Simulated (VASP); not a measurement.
# Lattice of TaFe2 across functionals and dispersion corrections, part 3 of 5

Aim: relax TaFe2 with several functionals and dispersion schemes, and compare the cells. The start is a computed cell from the Materials Project.

VASP 6.6.1, plane waves and PAW; the level of theory is named at each step.

Still holding for the runs below: The k-mesh is coarse for a metal.

So far. Step 2 (Relaxation with LDA): It ends with a largest force of 0.004 eV/Å and a pressure of 0.06 GPa. The conventional cell has a = 4.671 and c = 7.620 Å. The moments are lost on the way, which shrinks a magnet's cell; a magnetic solution may have been missed.

### Step 3. Relaxation with PBEsol

This step: PBEsol, spin-polarised from a ferromagnetic start; plane waves and PAW (Ta_pv, Fe) (VASP 6.6.1).

PBEsol restores the gradient expansion of exchange and is tuned for the cells of solids.

File INCAR:

```
SYSTEM = TaFe2
PREC = Accurate
ENCUT = 520
EDIFF = 1E-06
NELM = 100
ISMEAR = -1
SIGMA = 0.05
LREAL = .FALSE.
ALGO = Normal
GGA = PS
NBANDS = 86
ISPIN = 2
MAGMOM = 0 0 0 0 3 3 3 3 3 3 3 3
LASPH = .TRUE.
LMAXMIX = 4
LORBIT = 11
LWAVE = .FALSE.
LCHARG = .FALSE.
KPAR = 8
IBRION = 2
NSW = 60
ISIF = 3
EDIFFG = -0.01
```

File POSCAR:

```
TaFe2
1.0
    4.8647920671      0.0000000000      0.0000000000
   -2.4323960335      4.2130335142      0.0000000000
    0.0000000000      0.0000000000      7.9055319000
Ta Fe
4 8
Direct
    0.6666666700      0.3333333300      0.4423339900
    0.3333333300      0.6666666700      0.9423339900
    0.3333333300      0.6666666700      0.5576660100
    0.6666666700      0.3333333300      0.0576660100
    0.3386430700      0.1693215400      0.7500000000
    0.1693215400      0.8306784600      0.2500000000
    0.1693215400      0.3386430700      0.2500000000
    0.8306784600      0.6613569300      0.7500000000
    0.0000000000      0.0000000000      0.0000000000
    0.6613569300      0.8306784600      0.2500000000
    0.8306784600      0.1693215400      0.7500000000
    0.0000000000      0.0000000000      0.5000000000
```

File KPOINTS:

```
Automatic mesh
0
Gamma
5 5 3
0 0 0
```

The projector-augmented-wave data sets are Ta_pv and Fe (PBE family, release 64).

Run with:

```console
$ mpirun -np 8 vasp_std
```

Output:

```text
[banner, memory and clock lines left out]
running    8 mpi-ranks, on    1 nodes
 distrk:  each k-point on    1 cores,    8 groups
 distr:  one band on    1 cores,    1 groups

 POSCAR found type information on POSCAR TaFe
 POSCAR found :  2 types and      12 ions
 [... a notice as in an earlier step ...]

 [... a notice as in an earlier step ...]

 LDA part: xc-table for (Slater+PW92), standard interpolation
 POSCAR, INCAR and KPOINTS ok, starting setup
 FFT: planning ... GRIDC
 FFT: planning ... GRID_SOFT
 FFT: planning ... GRID
 WAVECAR not read
 entering main loop
       N       E                     dE             d eps       ncg     rms          rms(c)
DAV:   1     0.109244854084E+04    0.10924E+04   -0.46519E+04  3480   0.151E+03
DAV:   2    -0.234248126437E+02   -0.11159E+04   -0.10545E+04  3440   0.411E+02
DAV:   3    -0.131903454430E+03   -0.10848E+03   -0.91689E+02  3748   0.147E+02
DAV:   4    -0.139266706303E+03   -0.73633E+01   -0.69868E+01  4568   0.364E+01
DAV:   5    -0.139428721091E+03   -0.16201E+00   -0.16157E+00  4456   0.575E+00    0.503E+01
DAV:   6    -0.165227543863E+03   -0.25799E+02   -0.14103E+02  4110   0.111E+02    0.617E+01
DAV:   7    -0.126272871638E+03    0.38955E+02   -0.83051E+01  4216   0.790E+01    0.215E+01
DAV:   8    -0.124920901279E+03    0.13520E+01   -0.90013E+00  4970   0.235E+01    0.155E+01
DAV:   9    -0.124126512464E+03    0.79439E+00   -0.27679E+00  4490   0.216E+01    0.888E+00
DAV:  10    -0.123889141327E+03    0.23737E+00   -0.53738E-01  4698   0.692E+00    0.454E+00
DAV:  11    -0.123896262995E+03   -0.71217E-02   -0.29528E-01  4074   0.385E+00    0.144E+00
DAV:  12    -0.123903504956E+03   -0.72420E-02   -0.45141E-02  4286   0.144E+00    0.105E+00
DAV:  13    -0.123907012998E+03   -0.35080E-02   -0.69719E-03  4504   0.492E-01    0.870E-01
DAV:  14    -0.123911677000E+03   -0.46640E-02   -0.46172E-03  5400   0.494E-01    0.694E-01
DAV:  15    -0.123914130343E+03   -0.24533E-02   -0.17029E-03  5218   0.279E-01    0.626E-01
DAV:  16    -0.123920901991E+03   -0.67716E-02   -0.10548E-02  5388   0.101E+00    0.532E-01
DAV:  17    -0.123923694384E+03   -0.27924E-02   -0.61961E-03  5274   0.596E-01    0.418E-01
DAV:  18    -0.123925415804E+03   -0.17214E-02   -0.75219E-03  5168   0.773E-01    0.183E-01
DAV:  19    -0.123925187455E+03    0.22835E-03   -0.20435E-03  4514   0.476E-01    0.162E-01
DAV:  20    -0.123925561594E+03   -0.37414E-03   -0.20417E-03  4678   0.451E-01    0.431E-02
DAV:  21    -0.123925607323E+03   -0.45729E-04   -0.27855E-04  4244   0.125E-01    0.215E-02
DAV:  22    -0.123925596585E+03    0.10738E-04   -0.39769E-05  5200   0.614E-02    0.259E-02
DAV:  23    -0.123925607046E+03   -0.10461E-04   -0.57932E-05  4230   0.799E-02    0.609E-03
DAV:  24    -0.123925607088E+03   -0.42328E-07   -0.10087E-05  3718   0.350E-02    0.666E-03
DAV:  25    -0.123925607972E+03   -0.88442E-06   -0.40025E-06  2924   0.206E-02
   1 F= -.12392561E+03 E0= -.12385367E+03  d E =-.123926E+03  mag=    11.4599
 curvature:   0.00 expect dE= 0.000E+00 dE for cont linesearch  0.000E+00
 trial: gam= 0.00000 g(F)=  0.310E-01 g(S)=  0.263E+01 ort = 0.000E+00 (trialstep = 0.100E+01)
 search vector abs. value=  0.266E+01
 bond charge predicted
       N       E                     dE             d eps       ncg     rms          rms(c)
DAV:   1    -0.152837515295E+03   -0.28912E+02   -0.61112E+02  3912   0.168E+02    0.622E+01
DAV:   2    -0.172376412698E+03   -0.19539E+02   -0.16739E+02  4076   0.134E+02    0.614E+01
DAV:   3    -0.130354392968E+03    0.42022E+02   -0.10918E+02  4122   0.975E+01    0.269E+01
DAV:   4    -0.128740227902E+03    0.16142E+01   -0.20318E+01  4528   0.442E+01    0.293E+01
DAV:   5    -0.123953166125E+03    0.47871E+01   -0.81340E+00  4228   0.406E+01    0.128E+01
DAV:   6    -0.123814412873E+03    0.13875E+00   -0.88702E-01  4666   0.709E+00    0.936E+00
DAV:   7    -0.123656462867E+03    0.15795E+00   -0.72343E-01  4676   0.651E+00    0.489E+00
DAV:   8    -0.123585885399E+03    0.70577E-01   -0.22233E-01  4304   0.492E+00    0.101E+00
DAV:   9    -0.123586437989E+03   -0.55259E-03   -0.24747E-02  4292   0.136E+00    0.712E-01
DAV:  10    -0.123585260367E+03    0.11776E-02   -0.31910E-03  4216   0.342E-01    0.452E-01
DAV:  11    -0.123585011191E+03    0.24918E-03   -0.20996E-03  4370   0.278E-01    0.186E-01
DAV:  12    -0.123585058574E+03   -0.47383E-04   -0.39468E-04  4812   0.130E-01    0.722E-02
DAV:  13    -0.123585057936E+03    0.63745E-06   -0.83049E-05  4300   0.568E-02    0.346E-02
DAV:  14    -0.123585058240E+03   -0.30332E-06   -0.18573E-05  3956   0.343E-02    0.119E-02
DAV:  15    -0.123585058491E+03   -0.25124E-06   -0.44362E-06  2936   0.168E-02
   2 F= -.12358506E+03 E0= -.12353777E+03  d E =0.340549E+00  mag=     1.1801
[... from here on, the cycles between the ionic steps are left out ...]
   3 F= -.12469619E+03 E0= -.12464648E+03  d E =-.770584E+00  mag=     1.6969
   4 F= -.12469744E+03 E0= -.12464790E+03  d E =-.771831E+00  mag=     1.6831
   5 F= -.12479544E+03 E0= -.12474837E+03  d E =-.979971E-01  mag=     1.6768
   6 F= -.12479880E+03 E0= -.12475196E+03  d E =-.101364E+00  mag=     1.6805
   7 F= -.12478417E+03 E0= -.12473477E+03  d E =0.146308E-01  mag=     1.8529
   8 F= -.12481765E+03 E0= -.12477002E+03  d E =-.188481E-01  mag=     1.7442
   9 F= -.12481765E+03 E0= -.12477004E+03  d E =-.188472E-01  mag=     1.7425
 curvature:  -0.25 expect dE=-0.189E-03 dE for cont linesearch -0.170E-05
 ZBRENT: accuracy reached
 trial: gam= 0.00581 g(F)=  0.189E-03 g(S)=  0.574E-03 ort = 0.898E-03 (trialstep = 0.832E+00)
 search vector abs. value=  0.777E-03
 bond charge predicted
       N       E                     dE             d eps       ncg     rms          rms(c)
DAV:   1    -0.124818938569E+03   -0.12881E-02   -0.68319E-02  3524   0.913E-01    0.213E-01
DAV:   2    -0.124819400214E+03   -0.46165E-03   -0.32171E-03  5130   0.595E-01    0.476E-01
DAV:   3    -0.124818522455E+03    0.87776E-03   -0.26405E-03  4330   0.694E-01    0.270E-01
DAV:   4    -0.124818534889E+03   -0.12435E-04   -0.12542E-03  4474   0.414E-01    0.214E-01
DAV:   5    -0.124818028028E+03    0.50686E-03   -0.52319E-04  4422   0.234E-01    0.255E-02
DAV:   6    -0.124818029457E+03   -0.14295E-05   -0.59136E-05  4264   0.360E-02    0.153E-02
DAV:   7    -0.124818029011E+03    0.44591E-06   -0.23448E-06  3080   0.926E-03
  10 F= -.12481803E+03 E0= -.12477045E+03  d E =-.378461E-03  mag=     1.7513
 trial-energy change:   -0.000378  1 .order   -0.000382   -0.000638   -0.000126
 step:   1.0361(harm=  1.0361)  dis= 0.00122  next Energy=  -124.818048 (dE=-0.398E-03)
 reached required accuracy - stopping structural energy minimisation
```

The job ended after 12 min (8 MPI ranks of Intel Xeon Platinum 8259CL at 2.50GHz (Skylake/Cascade Lake), shared host; peak memory 4.1 GiB; 1.5 h of CPU time).

Parts of OUTCAR (step 3):

```text
 Found     10 irreducible k-points:

   NELECT =     108.0000    total number of electrons

 E-fermi :   6.6968

 spin component 1
 k-point     1 :       0.0000    0.0000    0.0000
  band No.  band energies     occupation
    ...
     53       6.2636      0.99983
     54       6.2636      0.99983
     55       6.2718      0.99980
     56       6.2990      0.99965
     57       6.2990      0.99965
     58       6.7789      0.16206
     59       6.7789      0.16206
     60       6.9718      0.00407
     61       7.4611      0.00000
     62       7.4611      0.00000
    ...

 k-point     2 :       0.2000   -0.0000    0.0000
  band No.  band energies     occupation
    ...
     52       6.2424      0.99989
     53       6.2684      0.99981
     54       6.3542      0.99894
     55       6.4296      0.99524
     56       6.5012      0.98039
     57       6.7990      0.11459
     58       6.9337      0.00866
     59       7.0839      0.00043
     60       7.0856      0.00042
     61       7.3871      0.00000
    ...

 k-point     3 :       0.4000   -0.0000    0.0000
  band No.  band energies     occupation
    ...
     51       6.2484      0.99987
     52       6.3669      0.99864
     53       6.4548      0.99215
     54       6.5034      0.97953
     55       6.5543      0.94529
     56       6.8773      0.02633
     57       6.8935      0.01919
     58       7.0341      0.00117
     59       7.0645      0.00064
     60       7.0771      0.00050
    ...

 k-point     4 :       0.2000    0.2000    0.0000
  band No.  band energies     occupation
    ...
     52       6.3468      0.99909
     53       6.4027      0.99721
     54       6.5443      0.95472
     55       6.6389      0.76074
     56       6.6810      0.57810
     57       6.7726      0.17993
     58       6.9546      0.00573
     59       7.1547      0.00011
     60       7.3812      0.00000
     61       7.5278      0.00000
    ...

  Total       -0.0150513     -0.0150513      0.0578108     -0.0000000     -0.0000000      0.0000000
  in kB       -0.1631626     -0.1631626      0.6266923     -0.0000000     -0.0000000      0.0000000
  external PRESSURE =       0.1001223 kB  Pullay stress =       0.0000000 kB

  energy-cutoff  :      520.00
  volume of cell :      147.80
      direct lattice vectors                 reciprocal lattice vectors
     4.698692702 -0.000000000 -0.000000000     0.212825154  0.122874660  0.000000000
    -2.349346351  4.069187244  0.000000000     0.000000000  0.245749320  0.000000000
    -0.000000000 -0.000000000  7.730011243     0.000000000 -0.000000000  0.129365918

 POSITION                                       TOTAL-FORCE (eV/Angst)
 -----------------------------------------------------------------------------------
      2.34935      1.35640      3.35649         0.000000     -0.000000     -0.008483
     -0.00000      2.71279      7.22149         0.000000     -0.000000     -0.008483
     -0.00000      2.71279      4.37352         0.000000     -0.000000      0.008483
      2.34935      1.35640      0.50852         0.000000     -0.000000      0.008483
      1.20290      0.69450      5.79751        -0.005535     -0.003196      0.000000
     -1.14644      3.37469      1.93250        -0.005535      0.003196      0.000000
      0.00000      1.38899      1.93250        -0.000000     -0.006392     -0.000000
      2.34935      2.68019      5.79751         0.000000      0.006392      0.000000
     -0.00000      0.00000      0.00000         0.000000     -0.000000     -0.000000
      1.14644      3.37469      1.93250         0.005535      0.003196     -0.000000
      3.49579      0.69450      5.79751         0.005535     -0.003196     -0.000000
     -0.00000      0.00000      3.86501         0.000000     -0.000000     -0.000000
 -----------------------------------------------------------------------------------
    total drift:                               -0.000007      0.000004     -0.000001

  FREE ENERGIE OF THE ION-ELECTRON SYSTEM (eV)
  ---------------------------------------------------
  free  energy   TOTEN  =      -124.8180290112 eV

  energy  without entropy=     -124.7228619621  energy(sigma->0) =     -124.77044549

 total charge
# of ion       s       p       d       tot
------------------------------------------
    1        0.376   6.219   2.318   8.913
    2        0.376   6.219   2.318   8.913
    3        0.376   6.219   2.318   8.913
    4        0.376   6.219   2.318   8.913
    5        0.566   0.675   6.359   7.600
    6        0.566   0.675   6.359   7.600
    7        0.566   0.675   6.359   7.600
    8        0.566   0.675   6.359   7.600
    9        0.553   0.664   6.336   7.553
   10        0.566   0.675   6.359   7.600
   11        0.566   0.675   6.359   7.600
   12        0.553   0.664   6.336   7.553
--------------------------------------------------
tot          6.007  30.254  60.100  96.360

 magnetization (x)
# of ion       s       p       d       tot
------------------------------------------
    1       -0.001  -0.008  -0.075  -0.085
    2       -0.001  -0.008  -0.075  -0.085
    3       -0.001  -0.008  -0.075  -0.085
    4       -0.001  -0.008  -0.075  -0.085
    5        0.002  -0.002   0.624   0.623
    6        0.002  -0.002   0.624   0.623
    7        0.002  -0.002   0.624   0.623
    8        0.002  -0.002   0.624   0.623
    9       -0.008  -0.020  -0.752  -0.780
   10        0.002  -0.002   0.624   0.623
   11        0.002  -0.002   0.624   0.623
   12       -0.008  -0.020  -0.752  -0.780
--------------------------------------------------
tot         -0.012  -0.087   1.940   1.841

[... 9 parts as in an earlier step ...]

[... 9 further parts left out ...]
```

CONTCAR:

```
TaFe2
   1.00000000000000
     4.6986927017529059   -0.0000000000019690   -0.0000000000000000
    -2.3493463508298653    4.0691872442617782    0.0000000000000000
    -0.0000000000000000   -0.0000000000000000    7.7300112426584073
  Ta              Fe
     4     8
Direct
     0.6666666699999979    0.3333333300000021    0.4342151296032754
     0.3333333300000021    0.6666666699999979    0.9342151296032755
     0.3333333300000021    0.6666666699999979    0.5657848703967245
     0.6666666699999979    0.3333333300000021    0.0657848703967246
     0.3413441797108983    0.1706720948554459    0.7500000000000000
     0.1706720948554462    0.8293279051445560    0.2500000000000000
     0.1706720948554459    0.3413441797108963    0.2500000000000000
     0.8293279051445540    0.6586558202891037    0.7500000000000000
     0.0000000000000000    0.0000000000000000    0.0000000000000000
     0.6586558202891016    0.8293279051445540    0.2500000000000000
     0.8293279051445538    0.1706720948554441    0.7500000000000000
     0.0000000000000000    0.0000000000000000    0.5000000000000000
```

The magnetic state follows from one typed start and may not be the lowest. The PAW data sets were made with PBE, which is usual practice but a small mismatch for other functionals.

The steps of the relaxation:

| step | energy less that of the first step (eV) | largest force (eV/Å) | pressure (GPa) | volume (Å³) |
| --- | --- | --- | --- | --- |
| 1 | 0.0000 | 0.3041 | -14.60 | 162.03 |
| 2 | 0.3405 | 0.8686 | 30.58 | 134.86 |
| 3 | -0.7706 | 0.8565 | -0.71 | 148.15 |
| 4 | -0.7718 | 0.8577 | 0.11 | 147.73 |
| 5 | -0.8698 | 0.2741 | 2.47 | 146.40 |
| 6 | -0.8732 | 0.1411 | 2.98 | 146.11 |
| 7 | -0.8586 | 0.1617 | -3.91 | 150.18 |
| 8 | -0.8920 | 0.0260 | -0.07 | 147.83 |
| 9 | -0.8920 | 0.0250 | -0.02 | 147.80 |
| 10 | -0.8924 | 0.0085 | 0.01 | 147.80 |

| conventional cell, symmetrised | before | after | change |
| --- | --- | --- | --- |
| a (Å) | 4.865 | 4.699 | -3.4 % |
| b (Å) | 4.865 | 4.699 | -3.4 % |
| c (Å) | 7.906 | 7.730 | -2.2 % |
| volume (Å³/atom) | 13.50 | 12.32 | -8.8 % |

The atoms that moved most (Å, as changes of fractional coordinates times the final cell):

| atom | dx | dy | dz | length |
| --- | --- | --- | --- | --- |
| Ta1 | 0.000 | 0.000 | -0.063 | 0.063 |
| Ta4 | 0.000 | 0.000 | 0.063 | 0.063 |
| Ta2 | 0.000 | 0.000 | -0.063 | 0.063 |
| Ta3 | 0.000 | 0.000 | 0.063 | 0.063 |
| Fe5 | 0.010 | 0.005 | 0.000 | 0.011 |
| Fe10 | -0.010 | -0.005 | 0.000 | 0.011 |
| Fe7 | 0.000 | 0.011 | 0.000 | 0.011 |
| Fe8 | 0.000 | -0.011 | 0.000 | 0.011 |

The relaxed structure:

```xyz
12
Lattice="4.6987 0.0000 0.0000 -2.3493 4.0692 0.0000 0.0000 0.0000 7.7300" Properties=species:S:1:pos:R:3 pbc="T T T"
Ta    2.3493    1.3564    3.3565
Ta    0.0000    2.7128    7.2215
Ta    0.0000    2.7128    4.3735
Ta    2.3493    1.3564    0.5085
Fe    1.2029    0.6945    5.7975
Fe   -1.1464    3.3747    1.9325
Fe    0.0000    1.3890    1.9325
Fe    2.3493    2.6802    5.7975
Fe    0.0000    0.0000    0.0000
Fe    1.1464    3.3747    1.9325
Fe    3.4958    0.6945    5.7975
Fe    0.0000    0.0000    3.8650
```

Numbers from this step:

- free energy (TOTEN): -124.8180 eV
- energy at zero smearing: -124.7704 eV
- Fermi energy: 6.697 eV
- pressure: 0.01001 GPa
- moment of the cell, from the last line of the log: 1.751 μB
- SCF cycles over all ionic steps: 134

Spin moment in the PAW sphere by atom:

| atom | spin moment in the PAW sphere (μB) |
| --- | --- |
| Ta1 | -0.085 |
| Ta2 | -0.085 |
| Ta3 | -0.085 |
| Ta4 | -0.085 |
| Fe5 | 0.623 |
| Fe6 | 0.623 |
| Fe7 | 0.623 |
| Fe8 | 0.623 |
| Fe9 | -0.780 |
| Fe10 | 0.623 |
| Fe11 | 0.623 |
| Fe12 | -0.780 |

It ends at 12.32 Å³/atom, -8.8 % from the start, with 0.01 GPa left. The conventional cell has a = 4.699 and c = 7.730 Å. The largest moment is 0.78 μB.

(Part 3 of 5 ends here.)

[Lines on the potential files, build, host, timing and source positions are cut from VASP's logs without a mark.]

[Logs are printed without paths, hosts, clocks, repeated set-up lines and the standing remarks that a program may print on its own settings, such as how far it seeks lower states.]

[Hosts, paths, dates, database ids (printed as entryN), source tags and the programs' standing remarks are cut or masked in the printed files.]

[A measured line is paired with the nearest computed mode of its activity, which favours agreement.]

[In band tables of VASP the shares of atoms and orbitals are scaled to a sum of 1 inside the atoms' spheres.]
